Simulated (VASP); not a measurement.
# YIn (Pm-3m) in VASP: a series of runs

The runs below take YIn through single point, relaxation of cell and atoms, with PBEsol.

Everything below comes from runs of VASP 6.6.1. Logs are shortened: lines on timing, memory, paths and dates and some standing lists are left out, and cuts for length are marked.

## 1. The cell of the first run

Symmetry: Pm-3m, No. 221, cubic system. The conventional cell has a = 3.706 Å, b = 3.706 Å, c = 3.706 Å, α = 90.00°, β = 90.00°, γ = 90.00°. Within 4.2 Å of Y (site symmetry m-3m) lie 8 In at 3.21 Å and 6 Y at 3.71 Å. Within 4.2 Å of In (site symmetry m-3m) lie 8 Y at 3.21 Å and 6 In at 3.71 Å.

## 2. Single point, PBEsol

Input file INCAR:

```
SYSTEM = YIn
ALGO     = Normal         ! electronic algorithm
EDIFF    = 1E-6           ! SCF threshold, eV
ENCUT    = 520            ! plane-wave cutoff, eV
GGA      = PS             ! functional
ISIF     = 2              ! what is computed and relaxed
ISMEAR   = 0              ! smearing method
LASPH    = .True.         ! aspherical terms in the spheres
LCHARG   = .True.         ! write CHGCAR
LELF     = .True.         ! ELF
LREAL    = .False.        ! projectors in reciprocal space
LVHAR    = .True.       
LWAVE    = .False.        ! write WAVECAR
NBANDS   = 19             ! bands
NELM     = 100            ! most SCF steps
PREC     = Accurate       ! precision mode
SIGMA    = 0.1            ! smearing width, eV
```

Input file KPOINTS:

```
k-points
0
Gamma
  12 12 12
  0 0 0
```

Input file POSCAR:

```
YIn
1.0
    3.7062400541      0.0000000000      0.0000000000
    0.0000000000      3.7062400541      0.0000000000
    0.0000000000      0.0000000000      3.7062400541
Y In
1 1
Direct
    0.5000000000      0.5000000000      0.5000000000
    0.0000000000      0.0000000000      0.0000000000
```

Potentials or basis: VASP PAW PBE potentials, release 64 (Y_sv, In_d).

Run with:

```console
cat potpaw_PBE.64/Y_sv/POTCAR potpaw_PBE.64/In_d/POTCAR > POTCAR
mpirun -np 1 vasp_std > vasp.out
```

OUTCAR:

```text
SYSTEM = YIn
   EDIFF = 1E-6
   ENCUT = 520
   GGA = PS
   ISIF = 2
   ISMEAR = 0
   LASPH = .True.
   LREAL = .False.
   NELM = 100
   PREC = Accurate

 ion  position               nearest neighbor table
   1  0.500  0.500  0.500-   2 3.21   2 3.21   2 3.21   2 3.21   2 3.21   2 3.21   2 3.21   2 3.21

   2  0.000  0.000  0.000-   1 3.21   1 3.21   1 3.21   1 3.21   1 3.21   1 3.21   1 3.21   1 3.21

  LATTYP: Found a simple cubic cell.
 ALAT       =     3.7062400541

  Lattice vectors:

 A1 = (   3.7062400541,   0.0000000000,   0.0000000000)
 A2 = (   0.0000000000,   3.7062400541,   0.0000000000)
 A3 = (   0.0000000000,   0.0000000000,   3.7062400541)

Analysis of symmetry for initial positions (statically):
=====================================================================
 Subroutine PRICEL returns:
 Original cell was already a primitive cell.

 Routine SETGRP: Setting up the symmetry group for a
 simple cubic supercell.

 Subroutine GETGRP returns: Found 48 space group operations
 (whereof 48 operations were pure point group operations)
 out of a pool of 48 trial point group operations.

The static configuration has the point symmetry O_h .

Analysis of symmetry for dynamics (positions and initial velocities):
=====================================================================
 Subroutine PRICEL returns:
 Original cell was already a primitive cell.

 Routine SETGRP: Setting up the symmetry group for a
 simple cubic supercell.

 Subroutine GETGRP returns: Found 48 space group operations
 (whereof 48 operations were pure point group operations)
 out of a pool of 48 trial point group operations.

The dynamic configuration has the point symmetry O_h .

 Subroutine INISYM returns: Found 48 space group operations
 (whereof 48 operations are pure point group operations),
 and found     1 'primitive' translations

----------------------------------------------------------------------------------------

                                     Primitive cell

  volume of cell :      50.9097

  direct lattice vectors                    reciprocal lattice vectors
     3.706240054  0.000000000  0.000000000     0.269815227  0.000000000  0.000000000
     0.000000000  3.706240054  0.000000000     0.000000000  0.269815227  0.000000000
     0.000000000  0.000000000  3.706240054     0.000000000  0.000000000  0.269815227

  length of vectors
     3.706240054  3.706240054  3.706240054     0.269815227  0.269815227  0.269815227

  position of ions in fractional coordinates (direct lattice)
     0.500000000  0.500000000  0.500000000
[... 73 lines left out ...]
   LNONCOLLINEAR =      F non collinear calculations
   LSORBIT =      F    spin-orbit coupling
   LASPH  =      T    aspherical Exc in radial PAW
   ENCUT  =  520.0 eV  38.22 Ry    6.18 a.u.   6.89  6.89  6.89*2*pi/ulx,y,z
   NELM   =    100;   NELMIN=  2; NELMDL= -5     # of ELM steps
   EDIFF  = 0.1E-05   stopping-criterion for ELM
   LREAL  =      F    real-space projection
   EDIFFG = 0.1E-04   stopping-criterion for IOM
   NSW    =      0    number of steps for IOM
   IBRION =     -1    ionic relax: 0-MD 1-quasi-New 2-CG
   NFREE  =      0    steps in history (QN), initial steepest desc. (CG)
   ISIF   =      2    stress and relaxation
   ISYM   =      2    0-nonsym 1-usesym 2-fastsym
   POTIM  = 0.5000    time-step for ionic-motion
   TEBEG  =    0.0;   TEEND  =   0.0 temperature during run
   PSTRESS=    0.0 pullay stress
   NELECT =      24.0000    total number of electrons
   NUPDOWN=      -1.0000    fix difference up-down
   EMIN   =  10.00;   EMAX   =-10.00  energy-range for DOS
   EFERMI =   0.00;   METHOD = LEGACY
   ISMEAR =     0;   SIGMA  =   0.10  broadening in eV -4-tet -1-fermi 0-gaus
   EFERMI_NEDOS =   21; number of points for ismear=-14 and -15
   IALGO  =     38    algorithm
   IMIX   =      4    mixing-type and parameters
     AMIX     =   0.40;   BMIX     =  1.00
     AMIX_MAG =   1.60;   BMIX_MAG =  1.00
  volume/ion in A,a.u.               =      25.45       171.78
  Fermi-wavevector in a.u.,A,eV,Ry     =   1.274124  2.407745 22.087589  1.623392
  Thomas-Fermi vector in A             =   2.406909
   LORBIT       =      0    0 simple, 1 ext, 2 COOP (PROOUT), +10 PAW based schemes
   GGA     = PS    functional components
   LHFCALC =     F    Hartree Fock is set to
   AEXX    =    0.0000 exact exchange contribution
   IVDW    =     0    specifies the selected vdW correction
   LEPSILON=     F    determine dielectric tensor
   LRPA    =     F    only Hartree local field effects (RPA)
 non-spin polarized calculation
 Gauss-broadening in eV      SIGMA  =   0.10
  energy-cutoff  :      520.00
  volume of cell :       50.91
 maximum number of plane-waves:      1406
 NGX is ok and might be reduce to    28
   NGX = 13   NGY = 13   NGZ = 13

 number of electron      24.0000019 magnetization

 Free energy of the ion-electron system (eV)
  ---------------------------------------------------
  ext. energy  EPLUGINS =         0.00000000
  ---------------------------------------------------
  free energy    TOTEN  =       -10.91971292 eV

  energy without entropy =      -10.91467386  energy(sigma->0) =      -10.91719339

 E-fermi :   6.1991     XC(G=0): -10.5778

 val. band max:        6.1572051572   @ k =   0.5000   0.4167   0.0000
 cond. band min:       6.2372127679   @ k =   0.4167   0.0000   0.0000
 fundamental gap:      0.0800076107
 Fermi energy:         6.1991220943

 k-point     1 :       0.0000    0.0000    0.0000
  band No.  band energies     occupation
      1     -36.5611      2.00000
      2     -16.5027      2.00000
      3     -16.5027      2.00000
      4     -16.5027      2.00000
      5      -8.1957      2.00000
      6      -8.1957      2.00000
[... 505 lines left out ...]
      6      -8.1344      2.00000
[... 11 lines left out ...]
     18      12.4431      0.00000
     19      12.8650      0.00000

 [... further k-points ...]
[... 5 lines left out ...]
  --------------------------------------------------------------------------------------
  -------------------------------------------------------------------------------------
  Total       -0.0200479     -0.0200479     -0.0200479      0.0000000     -0.0000000      0.0000000
  in kB       -0.6309253     -0.6309253     -0.6309253      0.0000000     -0.0000000      0.0000000
  external PRESSURE =      -0.6309253 kB  Pullay stress =       0.0000000 kB

 VOLUME and BASIS-vectors are now :
 -----------------------------------------------------------------------------
  energy-cutoff  :      520.00
  volume of cell :       50.91
      direct lattice vectors                 reciprocal lattice vectors
     3.706240054  0.000000000  0.000000000     0.269815227  0.000000000  0.000000000
     0.000000000  3.706240054  0.000000000     0.000000000  0.269815227  0.000000000
     0.000000000  0.000000000  3.706240054     0.000000000  0.000000000  0.269815227

 POSITION                                       TOTAL-FORCE (eV/Angst)
 -----------------------------------------------------------------------------------
      1.85312      1.85312      1.85312         0.000000      0.000000      0.000000
      0.00000      0.00000      0.00000         0.000000      0.000000      0.000000
 -----------------------------------------------------------------------------------
    total drift:                               -0.000000      0.000000      0.000000

  FREE ENERGIE OF THE ION-ELECTRON SYSTEM (eV)
  ---------------------------------------------------
  free  energy   TOTEN  =       -10.9197129171 eV

  energy  without entropy=      -10.9146738571  energy(sigma->0) =      -10.91719339
```

OSZICAR:

```text
N       E                     dE             d eps       ncg     rms          rms(c)
DAV:   1     0.167812125351E+03    0.16781E+03   -0.11877E+04  3214   0.149E+03
DAV:   2     0.144819558328E+01   -0.16636E+03   -0.16240E+03  3294   0.365E+02
DAV:   3    -0.109063229722E+02   -0.12355E+02   -0.12193E+02  5247   0.885E+01
DAV:   4    -0.114128417627E+02   -0.50652E+00   -0.50021E+00  4468   0.126E+01
DAV:   5    -0.114307869230E+02   -0.17945E-01   -0.17924E-01  4557   0.221E+00    0.264E+01
DAV:   6    -0.110001645025E+02    0.43062E+00   -0.52042E-01  3668   0.596E+00    0.171E+01
DAV:   7    -0.109422835083E+02    0.57881E-01   -0.66911E-01  4240   0.647E+00    0.280E+00
DAV:   8    -0.109250594139E+02    0.17224E-01   -0.20934E-01  3496   0.308E+00    0.990E-01
DAV:   9    -0.109196763324E+02    0.53831E-02   -0.24988E-02  3786   0.877E-01    0.191E-01
DAV:  10    -0.109197377194E+02   -0.61387E-04   -0.90899E-04  3773   0.217E-01    0.236E-01
DAV:  11    -0.109197258930E+02    0.11826E-04   -0.48205E-04  4432   0.132E-01    0.149E-01
DAV:  12    -0.109197141668E+02    0.11726E-04   -0.34285E-05  3604   0.422E-02    0.303E-02
DAV:  13    -0.109197131485E+02    0.10182E-05   -0.52250E-06  4255   0.127E-02    0.482E-03
DAV:  14    -0.109197129171E+02    0.23144E-06   -0.53987E-07  2087   0.583E-03
   1 F= -.10919713E+02 E0= -.10917193E+02  d E =-.503906E-02
```

Wall time 65 s (1 thread of Intel Xeon Platinum 8488C (Sapphire Rapids), shared host); peak memory 0.23 GiB.

Results:

| Quantity | Value |
| --- | --- |
| Free energy | -10.9197 eV |
| Pressure | -0.1 GPa |
| Band gap on the k mesh | zero (bands 12 and 13 overlap by 2.69 eV) |

Levels at points of the mesh, in eV from the Fermi level:
| k point | band 10 | band 11 | band 12 | band 13 | band 14 | band 15 |
| --- | --- | --- | --- | --- | --- | --- |
| (0.00, 0.00, 0.00) | -8.24 | -0.37 | -0.37 | 3.09 | 3.09 | 3.09 |
| (0.50, 0.00, 0.00) | -5.76 | -4.22 | 0.07 | 0.64 | 0.64 | 3.65 |
| (0.50, 0.50, 0.00) | -5.33 | -1.48 | -1.48 | -0.40 | 2.23 | 2.23 |
| (0.50, 0.50, 0.50) | -2.62 | -2.62 | -2.62 | -2.49 | 3.93 | 3.93 |

Caveat: the PAW data sets were made with another functional, which shifts forces and pressure a little; spin-orbit coupling is left out, which moves the levels of the heavy elements.

[end of part 1 of 2]
